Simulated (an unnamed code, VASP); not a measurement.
# Ba8CaTi9O27 (Ba0.9Ca0.1TiO3, tetragonal perovskite) in two plane-wave programs, part 2 of 2

One calculation is typed for both programs; each brings its own data sets. How far apart do they land? The cell is invented: As first built, before any earlier steps moved the atoms or strained the cell (in the runner's words): 3x3x2 conventional cells of the BaTiO3 type (90 atoms: 54 O, 2 Ca, 18 Ti, 16 Ba); Ba/Ca share their sites, the best of 600 random draws by like-pair counts in two shells; start lattice of BaTiO3; atoms moved at random by 0.02 A. It may not be a known or stable phase. Of the first pair: The structure shown is the start of the unnamed-code relaxation below; VASP solves that cell, so the two are compared at the walk's first step.

VASP 6.6.1 and the unnamed code.

So far: Set-up; the unnamed code: relaxation, PBE.

### 3. VASP: single point, PBE, start cell, pair 1

Level of this step: PBE, no spin polarisation; plane waves and PAW (O, Ca_sv, Ti_sv, Ba_sv); invented cell (VASP).

The same cell, functional and mesh now go to VASP, with its own data sets.

Lines of VASP's logs that name or quote its potential files are left out.

File INCAR:

```
SYSTEM = Ba8CaTi9O27
PREC = Accurate
ENCUT = 520
EDIFF = 1E-06
NELM = 120
ISMEAR = 0
SIGMA = 0.01
LREAL = Auto
ALGO = Normal
GGA = PE
NBANDS = 424
LASPH = .TRUE.
LORBIT = 11
LWAVE = .FALSE.
LCHARG = .FALSE.
ISIF = 2
ISYM = 0
GGA_COMPAT = .FALSE.
EFERMI = MIDGAP
KPAR = 4
```

File POSCAR:

```
Ba8CaTi9O27
1.0
   11.9994000000      0.0000000000      0.0000000000
    0.0000000000     11.9994000000      0.0000000000
    0.0000000000      0.0000000000      8.0360000000
O Ca Ti Ba
54 2 18 16
Direct
    0.1678000567      0.1681584079      0.0146341463
    0.1660416354      0.0004083538      0.2558486809
    0.9989416137      0.1641665417      0.2655550025
    0.1653082654      0.1678000567      0.5116475859
    0.1711168892      0.0016167475      0.7571179691
    0.0004333550      0.1656916179      0.7568939771
    0.1650582529      0.5007000350      0.0078148333
    0.1673500342      0.3342333783      0.2557864609
    0.9987582712      0.4998166575      0.2569561971
    0.1675667117      0.4970665200      0.5110129418
    0.1684667567      0.3324416221      0.7523643604
    0.0006917013      0.5019500975      0.7619960179
    0.1716502492      0.8358001233      0.0080637133
    0.1637331867      0.6658916279      0.2565082130
    0.9977832225      0.8328666433      0.2572299652
    0.1694084704      0.8313582346      0.5035963166
    0.1641165392      0.6656666167      0.7546167247
    0.0017334200      0.8345917296      0.7593330015
    0.4973165325      0.1649915829      0.0108636137
    0.5030584863      0.0001916763      0.2613738178
    0.3341667083      0.1660999717      0.2609382778
    0.5018417588      0.1654416054      0.5054629169
    0.4988166075      0.0026668000      0.7596689895
    0.3339583646      0.1673417004      0.7597934296
    0.4998166575      0.4980915712      0.0056993529
    0.4988999450      0.3332166608      0.2606520657
    0.3308998783      0.5032334950      0.2577152812
    0.4992582962      0.5013917363      0.5088850174
    0.4999166625      0.3344333883      0.7558486809
    0.3300915046      0.5013417338      0.7565953211
    0.5003500175      0.8353000983      0.0051642608
    0.4995333100      0.6680417354      0.2573544052
    0.3331333233      0.8324499558      0.2564459930
    0.5024417888      0.8355501108      0.5094947735
    0.4998833275      0.6676083804      0.7581757093
    0.3343667183      0.8316582496      0.7587854654
    0.8342167108      0.1656332817      0.0085614734
    0.8326082971      0.9984415887      0.2563339970
    0.6656999517      0.1677417204      0.2560726730
    0.8339666983      0.1662333117      0.5108885017
    0.8357167858      0.0019084288      0.7600671976
    0.6685834292      0.1657499542      0.7588974614
    0.8345500608      0.4999916662      0.0087854654
    0.8355584446      0.3317082521      0.2590343454
    0.6648165742      0.4982665800      0.2570059731
    0.8348334083      0.4990832875      0.5081757093
    0.8348417421      0.3306498658      0.7631533101
    0.6670500192      0.4983582512      0.7598556496
    0.8328499758      0.8343417171      0.0102040816
    0.8319665983      0.6659499642      0.2584245893
    0.6661999767      0.8331666583      0.2607516177
    0.8343167158      0.8328833108      0.5042434047
    0.8324999583      0.6658332917      0.7543678447
    0.6668500092      0.8348084071      0.7607640617
    0.0013834025      0.9974332050      0.4985440518
    0.0009333800      0.6663083154      0.4973743156
    0.1685000917      0.1691917929      0.2515181682
    0.1661166392      0.1634498392      0.7476605276
    0.1662499792      0.4996999850      0.2455699353
    0.1661333067      0.4988416087      0.7440642111
    0.1674833742      0.8336583496      0.2482578397
    0.1654916079      0.8329999833      0.7460179194
    0.5005500275      0.1686834342      0.2453459433
    0.5012167275      0.1659166292      0.7430562469
    0.5013500675      0.5005166925      0.2454454953
    0.5002083438      0.5011417238      0.7439895470
    0.5036668500      0.8313082321      0.2433424589
    0.4992999650      0.8350667533      0.7399452464
    0.8334000033      0.1690001167      0.2475734196
    0.8336666833      0.1677500542      0.7459930314
    0.8337000183      0.4992499625      0.2431309109
    0.8317582546      0.5016167475      0.7422349428
    0.8324666233      0.8313582346      0.2473245396
    0.8338500258      0.8327666383      0.7423344948
    0.0007583713      0.0008333750      0.0002737680
    0.0008167075      0.3335500108      0.0007341961
    0.9987582712      0.3325332933      0.4988427078
    0.0003916863      0.6703501842      0.9975609756
    0.3348334083      0.0001666750      0.0010204082
    0.3341833758      0.9999916662      0.4978845197
    0.3341167058      0.3335333433      0.0021777003
    0.3302331783      0.3329333133      0.5008213041
    0.3339666983      0.6675583779      0.0009581882
    0.3348667433      0.6678000567      0.5054255849
    0.6645998967      0.9984332550      0.9980089597
    0.6660333017      0.9988166075      0.4977974116
    0.6654082704      0.3339916996      0.9994649079
    0.6655999467      0.3308582096      0.5001991040
    0.6640998717      0.6685084254      0.0006222001
    0.6698918279      0.6645165592      0.5036709806
```

File KPOINTS:

```
Points of the shifted mesh
8
Reciprocal
 0.2500000000  0.2500000000  0.2500000000 1
 0.2500000000  0.2500000000  0.7500000000 1
 0.2500000000  0.7500000000  0.2500000000 1
 0.2500000000  0.7500000000  0.7500000000 1
 0.7500000000  0.2500000000  0.2500000000 1
 0.7500000000  0.2500000000  0.7500000000 1
 0.7500000000  0.7500000000  0.2500000000 1
 0.7500000000  0.7500000000  0.7500000000 1
```

PAW data sets: O, Ca_sv, Ti_sv and Ba_sv (PBE family, release 64).

On the command line:

```
$ mpirun -np 8 vasp_std
```

Numbers of over 12 decimals in the logs are rounded to 6 here.

Output:

```text
[banner, memory and clock lines left out]
running    8 mpi-ranks, on    1 nodes
[...]
|                                                                             |
|           W    W    AA    RRRRR   N    N  II  N    N   GGGG   !!!           |
|           W    W   A  A   R    R  NN   N  II  NN   N  G    G  !!!           |
|           W    W  A    A  R    R  N N  N  II  N N  N  G       !!!           |
|           W WW W  AAAAAA  RRRRR   N  N N  II  N  N N  G  GGG   !            |
|           WW  WW  A    A  R   R   N   NN  II  N   NN  G    G                |
|           W    W  A    A  R    R  N    N  II  N    N   GGGG   !!!           |
|                                                                             |
|     For optimal performance we recommend to set                             |
|       NCORE = 2 up to number-of-cores-per-socket                            |
|     NCORE specifies how many cores store one orbital (NPAR=cpu/NCORE).      |
|     This setting can greatly improve the performance of VASP for DFT.       |
|     The default, NCORE=1 might be grossly inefficient on modern             |
|     multi-core architectures or massively parallel machines. Do your        |
|     Unfortunately you need to use the default for GW and RPA                |
|     calculations (for HF NCORE is supported but not extensively tested      |
|     yet).                                                                   |
|                                                                             |

 LDA part: xc-table for (Slater+PW92), standard interpolation
 POSCAR, INCAR and KPOINTS ok, starting setup
[...]
entering main loop
       N       E                     dE             d eps       ncg     rms          rms(c)
DAV:   1     0.102149644102E+05    0.10215E+05   -0.35238E+05  6784   0.185E+03
DAV:   2     0.134526704003E+04   -0.88697E+04   -0.84143E+04  6840   0.553E+02
DAV:   3    -0.724891658095E+03   -0.20702E+04   -0.20050E+04  8232   0.236E+02
DAV:   4    -0.901933676677E+03   -0.17704E+03   -0.17637E+03  9264   0.757E+01
[...]
DAV:  17    -0.719181729606E+03   -0.82760E-05   -0.15301E-04  9112   0.318E-02    0.172E-02
DAV:  18    -0.719181736119E+03   -0.65132E-05   -0.19693E-05  8720   0.105E-02    0.117E-02
DAV:  19    -0.719181736196E+03   -0.77023E-07   -0.43775E-06  6360   0.555E-03
   1 F= -.71918174E+03 E0= -.71918174E+03  d E =0.000000E+00
```

Parts of OUTCAR (step 3):

```text
  FREE ENERGIE OF THE ION-ELECTRON SYSTEM (eV)
  ---------------------------------------------------
  free  energy   TOTEN  =      -719.1817361959 eV

  energy  without entropy=     -719.1817361959  energy(sigma->0) =     -719.18173620
```

This run has no spin polarisation, so a moment on Ti, if there is one, isn't seen. Harder data sets than Ba_sv exist (the GW ones), and pressures, volumes and forces can shift noticeably with them.

### 4. Comparison

Known differences besides the potentials themselves: fixed occupations in the unnamed code, narrow Gaussian smearing in VASP; the cutoff is 420 eV in the unnamed code and 520 eV in VASP (PREC = Accurate, projectors in real space). Total energies have different zeros and are not compared.

Forces on 10 of the 90 atoms, those with the largest forces and the largest differences (eV/Å; atoms numbered as in POSCAR):

| atom | unnamed code x, y, z | VASP x, y, z |
| --- | --- | --- |
| O10 | -0.420, 0.437, -0.295 | -0.443, 0.470, -0.343 |
| O16 | -0.698, 0.216, 0.800 | -0.749, 0.220, 0.785 |
| O18 | -0.102, 0.008, -0.699 | -0.108, 0.016, -0.760 |
| O41 | 0.083, -0.860, -0.519 | 0.095, -0.859, -0.559 |
| O52 | 0.433, -0.080, 1.015 | 0.480, -0.076, 0.982 |
| Ti67 | -0.483, 0.659, -0.313 | -0.503, 0.672, -0.282 |
| Ti69 | 0.286, -0.870, -0.446 | 0.287, -0.887, -0.420 |
| Ti72 | 0.739, -0.383, 0.194 | 0.763, -0.395, 0.236 |
| Ti73 | 0.693, 0.739, -0.374 | 0.705, 0.742, -0.337 |
| Ba86 | 0.316, 0.272, 0.023 | 0.348, 0.285, 0.078 |

The forces differ by 20 meV/Å r.m.s., which is 6.6 % of the r.m.s. force of 0.309 eV/Å (both taken over all components).

### 5. The unnamed code: relaxation, PBE

This run makes the geometry at which the two programs are then compared. The cell compared in this pair holds 1191.46 Å³, against 1157.07 Å³ for the pair before.

The structure compared here is the end of the unnamed-code relaxation.

This is the run of step 2 again, met here at its other cell.

### 6. VASP: single point, PBE, relaxed cell, pair 2

The same cell, functional and mesh now go to VASP, with its own data sets.

INCAR: that of step 3 with these lines changed.

```diff
@@ -2,3 +2,3 @@
 PREC = Accurate
-ENCUT = 520
+ENCUT = 600
 EDIFF = 1E-06
```

File POSCAR:

```
Ba8CaTi9O27
1.0
   11.8812720000     -0.0002770000      0.0005230000
   -0.0002770000     12.1180220000     -0.0596740000
    0.0003500000     -0.0399640000      8.2755210000
O Ca Ti Ba
54 2 18 16
Direct
    0.1663200000      0.1638500000      0.0195300000
    0.1604200000      0.9948100000      0.2677900000
    0.0001800000      0.1595600000      0.2652500000
    0.1606300000      0.1600900000      0.5145900000
    0.1657000000      0.9935000000      0.7559900000
    0.0003000000      0.1620500000      0.7633000000
    0.1655800000      0.5004800000      0.0212100000
    0.1655100000      0.3278800000      0.2602100000
    0.0001600000      0.4996100000      0.2670100000
    0.1644500000      0.5015300000      0.5156900000
    0.1660500000      0.3255000000      0.7549900000
    0.0002500000      0.4953800000      0.7634900000
    0.1655200000      0.8327100000      0.0221500000
    0.1606000000      0.6630300000      0.2670700000
    0.0001700000      0.8292800000      0.2703900000
    0.1579200000      0.8290800000      0.5137000000
    0.1659200000      0.6624000000      0.7580500000
    0.0002700000      0.8280800000      0.7652500000
    0.5002200000      0.1651400000      0.0177100000
    0.5001700000      0.9942400000      0.2586700000
    0.3327300000      0.1622900000      0.2620100000
    0.5002100000      0.1652200000      0.5166700000
    0.5003000000      0.9942400000      0.7590200000
    0.3330800000      0.1620100000      0.7577100000
    0.5002000000      0.4988300000      0.0177200000
    0.5001600000      0.3276700000      0.2588700000
    0.3326100000      0.4982200000      0.2619900000
    0.5001900000      0.4985300000      0.5177100000
    0.5002600000      0.3276300000      0.7588200000
    0.3326300000      0.4970800000      0.7597700000
    0.5002200000      0.8318500000      0.0184300000
    0.5001700000      0.6616100000      0.2587700000
    0.3321900000      0.8306400000      0.2628900000
    0.5002200000      0.8320500000      0.5158600000
    0.5002700000      0.6614700000      0.7592500000
    0.3326300000      0.8296600000      0.7564200000
    0.8340900000      0.1638600000      0.0195400000
    0.8399100000      0.9948200000      0.2677800000
    0.6676100000      0.1623000000      0.2620100000
    0.8397700000      0.1600900000      0.5145700000
    0.8348800000      0.9935300000      0.7559300000
    0.6676800000      0.1620100000      0.7576700000
    0.8348200000      0.5004800000      0.0212500000
    0.8348300000      0.3278700000      0.2602200000
    0.6676900000      0.4982100000      0.2620000000
    0.8359400000      0.5015300000      0.5156300000
    0.8344900000      0.3255300000      0.7549600000
    0.6678900000      0.4970800000      0.7597400000
    0.8348900000      0.8327300000      0.0221700000
    0.8397200000      0.6630300000      0.2670700000
    0.6681500000      0.8306500000      0.2628900000
    0.8424800000      0.8291000000      0.5136500000
    0.8346300000      0.6623600000      0.7579900000
    0.6681700000      0.8296500000      0.7563800000
    0.0000800000      0.0105900000      0.4562400000
    0.0001300000      0.6808100000      0.4581600000
    0.1668900000      0.1734500000      0.2404800000
    0.1637000000      0.1707700000      0.7350700000
    0.1656000000      0.5080500000      0.2425000000
    0.1639300000      0.5103300000      0.7352500000
    0.1661800000      0.8404700000      0.2428000000
    0.1613700000      0.8401300000      0.7325500000
    0.5001900000      0.1740200000      0.2388700000
    0.4999400000      0.1731500000      0.7378700000
    0.5002300000      0.5080500000      0.2389500000
    0.5001300000      0.5072400000      0.7389700000
    0.5002000000      0.8410800000      0.2400300000
    0.4999700000      0.8399800000      0.7370100000
    0.8334700000      0.1734600000      0.2404800000
    0.8361900000      0.1708000000      0.7350500000
    0.8348500000      0.5080600000      0.2425400000
    0.8363400000      0.5103300000      0.7352100000
    0.8341900000      0.8404800000      0.2428200000
    0.8385500000      0.8401700000      0.7325000000
    0.0001600000      0.0019700000      0.9939300000
    0.0001800000      0.3356700000      0.9961200000
    0.0001500000      0.3366900000      0.4982100000
    0.0001800000      0.6694500000      0.9955900000
    0.3326300000      0.0017400000      0.9947300000
    0.3321400000      0.0023600000      0.4986100000
    0.3318100000      0.3362900000      0.9951200000
    0.3328800000      0.3363400000      0.4988100000
    0.3325700000      0.6702000000      0.9959000000
    0.3323400000      0.6696400000      0.4984300000
    0.6677300000      0.0017400000      0.9946900000
    0.6681000000      0.0023700000      0.4986300000
    0.6685700000      0.3363000000      0.9950900000
    0.6674000000      0.3363300000      0.4988300000
    0.6678500000      0.6702100000      0.9958500000
    0.6679800000      0.6696500000      0.4984600000
```

KPOINTS is that of step 3.

On the command line:

```
$ mpirun -np 8 vasp_std
```

Output:

```text
[banner, memory and clock lines left out]
running    8 mpi-ranks, on    1 nodes
[...]
[... a notice as in an earlier step ...]

 LDA part: xc-table for (Slater+PW92), standard interpolation
 POSCAR, INCAR and KPOINTS ok, starting setup
[...]
entering main loop
       N       E                     dE             d eps       ncg     rms          rms(c)
DAV:   1     0.108117783810E+05    0.10812E+05   -0.38140E+05  6784   0.204E+03
DAV:   2     0.150121817284E+04   -0.93106E+04   -0.88571E+04  6808   0.585E+02
DAV:   3    -0.704190459886E+03   -0.22054E+04   -0.21332E+04  8120   0.247E+02
DAV:   4    -0.896006936512E+03   -0.19182E+03   -0.19112E+03  9352   0.795E+01
[...]
DAV:  17    -0.721008815487E+03    0.58573E-05   -0.11843E-04  9608   0.287E-02    0.142E-02
DAV:  18    -0.721008821597E+03   -0.61095E-05   -0.22557E-05  9184   0.113E-02    0.718E-03
DAV:  19    -0.721008821582E+03    0.14435E-07   -0.25024E-06  5320   0.520E-03
   1 F= -.72100882E+03 E0= -.72100882E+03  d E =0.000000E+00
```

Hardware: 8 MPI ranks of Intel Xeon Platinum 8259CL at 2.50GHz (Skylake/Cascade Lake), shared host.

OUTCAR, selected parts (step 6):

```text
  FREE ENERGIE OF THE ION-ELECTRON SYSTEM (eV)
  ---------------------------------------------------
  free  energy   TOTEN  =      -721.0088215821 eV

  energy  without entropy=     -721.0088215821  energy(sigma->0) =     -721.00882158
```

The run ends at a pressure of 1.32 GPa, with forces up to 0.10 eV/Å.

### 7. Side by side

What differs besides the data sets and the points named for the pairs above, as far as they apply: the cutoff is 420 eV in the unnamed code and 600 eV in VASP (PREC = Accurate, projectors in real space). Total energies have different zeros and are not compared.

The two programs side by side:

```csv
quantity,unnamed code,VASP,difference
pressure (GPa),0.02,1.32,-1.29
gap on the k mesh (eV),2.519,2.486,+0.033
```

Forces on 8 of the 90 atoms, those with the largest forces and the largest differences (eV/Å; atoms numbered as in POSCAR):

| atom | unnamed code x, y, z | VASP x, y, z |
| --- | --- | --- |
| O10 | 0.001, 0.000, -0.003 | -0.020, 0.029, -0.082 |
| O16 | -0.006, 0.001, -0.007 | -0.043, 0.010, -0.091 |
| O52 | 0.006, 0.001, -0.007 | 0.044, 0.010, -0.089 |
| Ti61 | 0.001, -0.003, -0.010 | -0.003, -0.044, 0.068 |
| Ti62 | 0.004, -0.003, 0.005 | 0.010, -0.048, 0.072 |
| Ti66 | 0.000, -0.002, 0.003 | 0.000, -0.048, 0.074 |
| Ti72 | 0.001, -0.005, 0.001 | 0.001, -0.056, 0.069 |
| Ti74 | -0.004, -0.003, 0.005 | -0.006, -0.046, 0.075 |

The forces differ by 36 meV/Å r.m.s., where the r.m.s. force is 0.003 eV/Å in the unnamed code and 0.036 eV/Å in VASP: the atoms lie near their places of rest in the unnamed code, so a percentage would say little (all taken over all components). A gap on the mesh is an upper bound, since the band edges may lie between its points.

### 8. Summary of results

* r.m.s. force difference (single point, PBE, start cell, pair 1): 6.6 % of the r.m.s. force
* r.m.s. force difference (single point, PBE, relaxed cell, pair 2): 36 meV/Å
* difference in pressure (single point, PBE, relaxed cell, pair 2): -1.3 GPa

The r.m.s. force difference is 36 meV/Å (single point, PBE, relaxed cell, pair 2), beyond the 12 meV/Å picked in this series as the mark of a large difference. What causes the difference of the single point, PBE, start cell, pair 1 pair stays open here. By the marks of this series, far apart in the single point, PBE, relaxed cell, pair 2 pair: the r.m.s. force difference, 36 meV/Å and the difference in pressure, -1.3 GPa. What causes the difference of the single point, PBE, relaxed cell, pair 2 pair stays open here. Such differences can come from data sets, numerical settings and the points named under the comparisons, not from the functional's error against experiment.

[Lines on the potential files, build, host, timing and source positions are cut from VASP's logs without a mark.]

[Logs are printed without paths, hosts, clocks, repeated set-up lines and the standing remarks that a program may print on its own settings, such as how far it seeks lower states.]

[Hosts, paths, dates, database ids (printed as entryN), source tags and the programs' standing remarks are cut or masked in the printed files.]

[VASP runs that did not converge can be left out without a line of their own.]
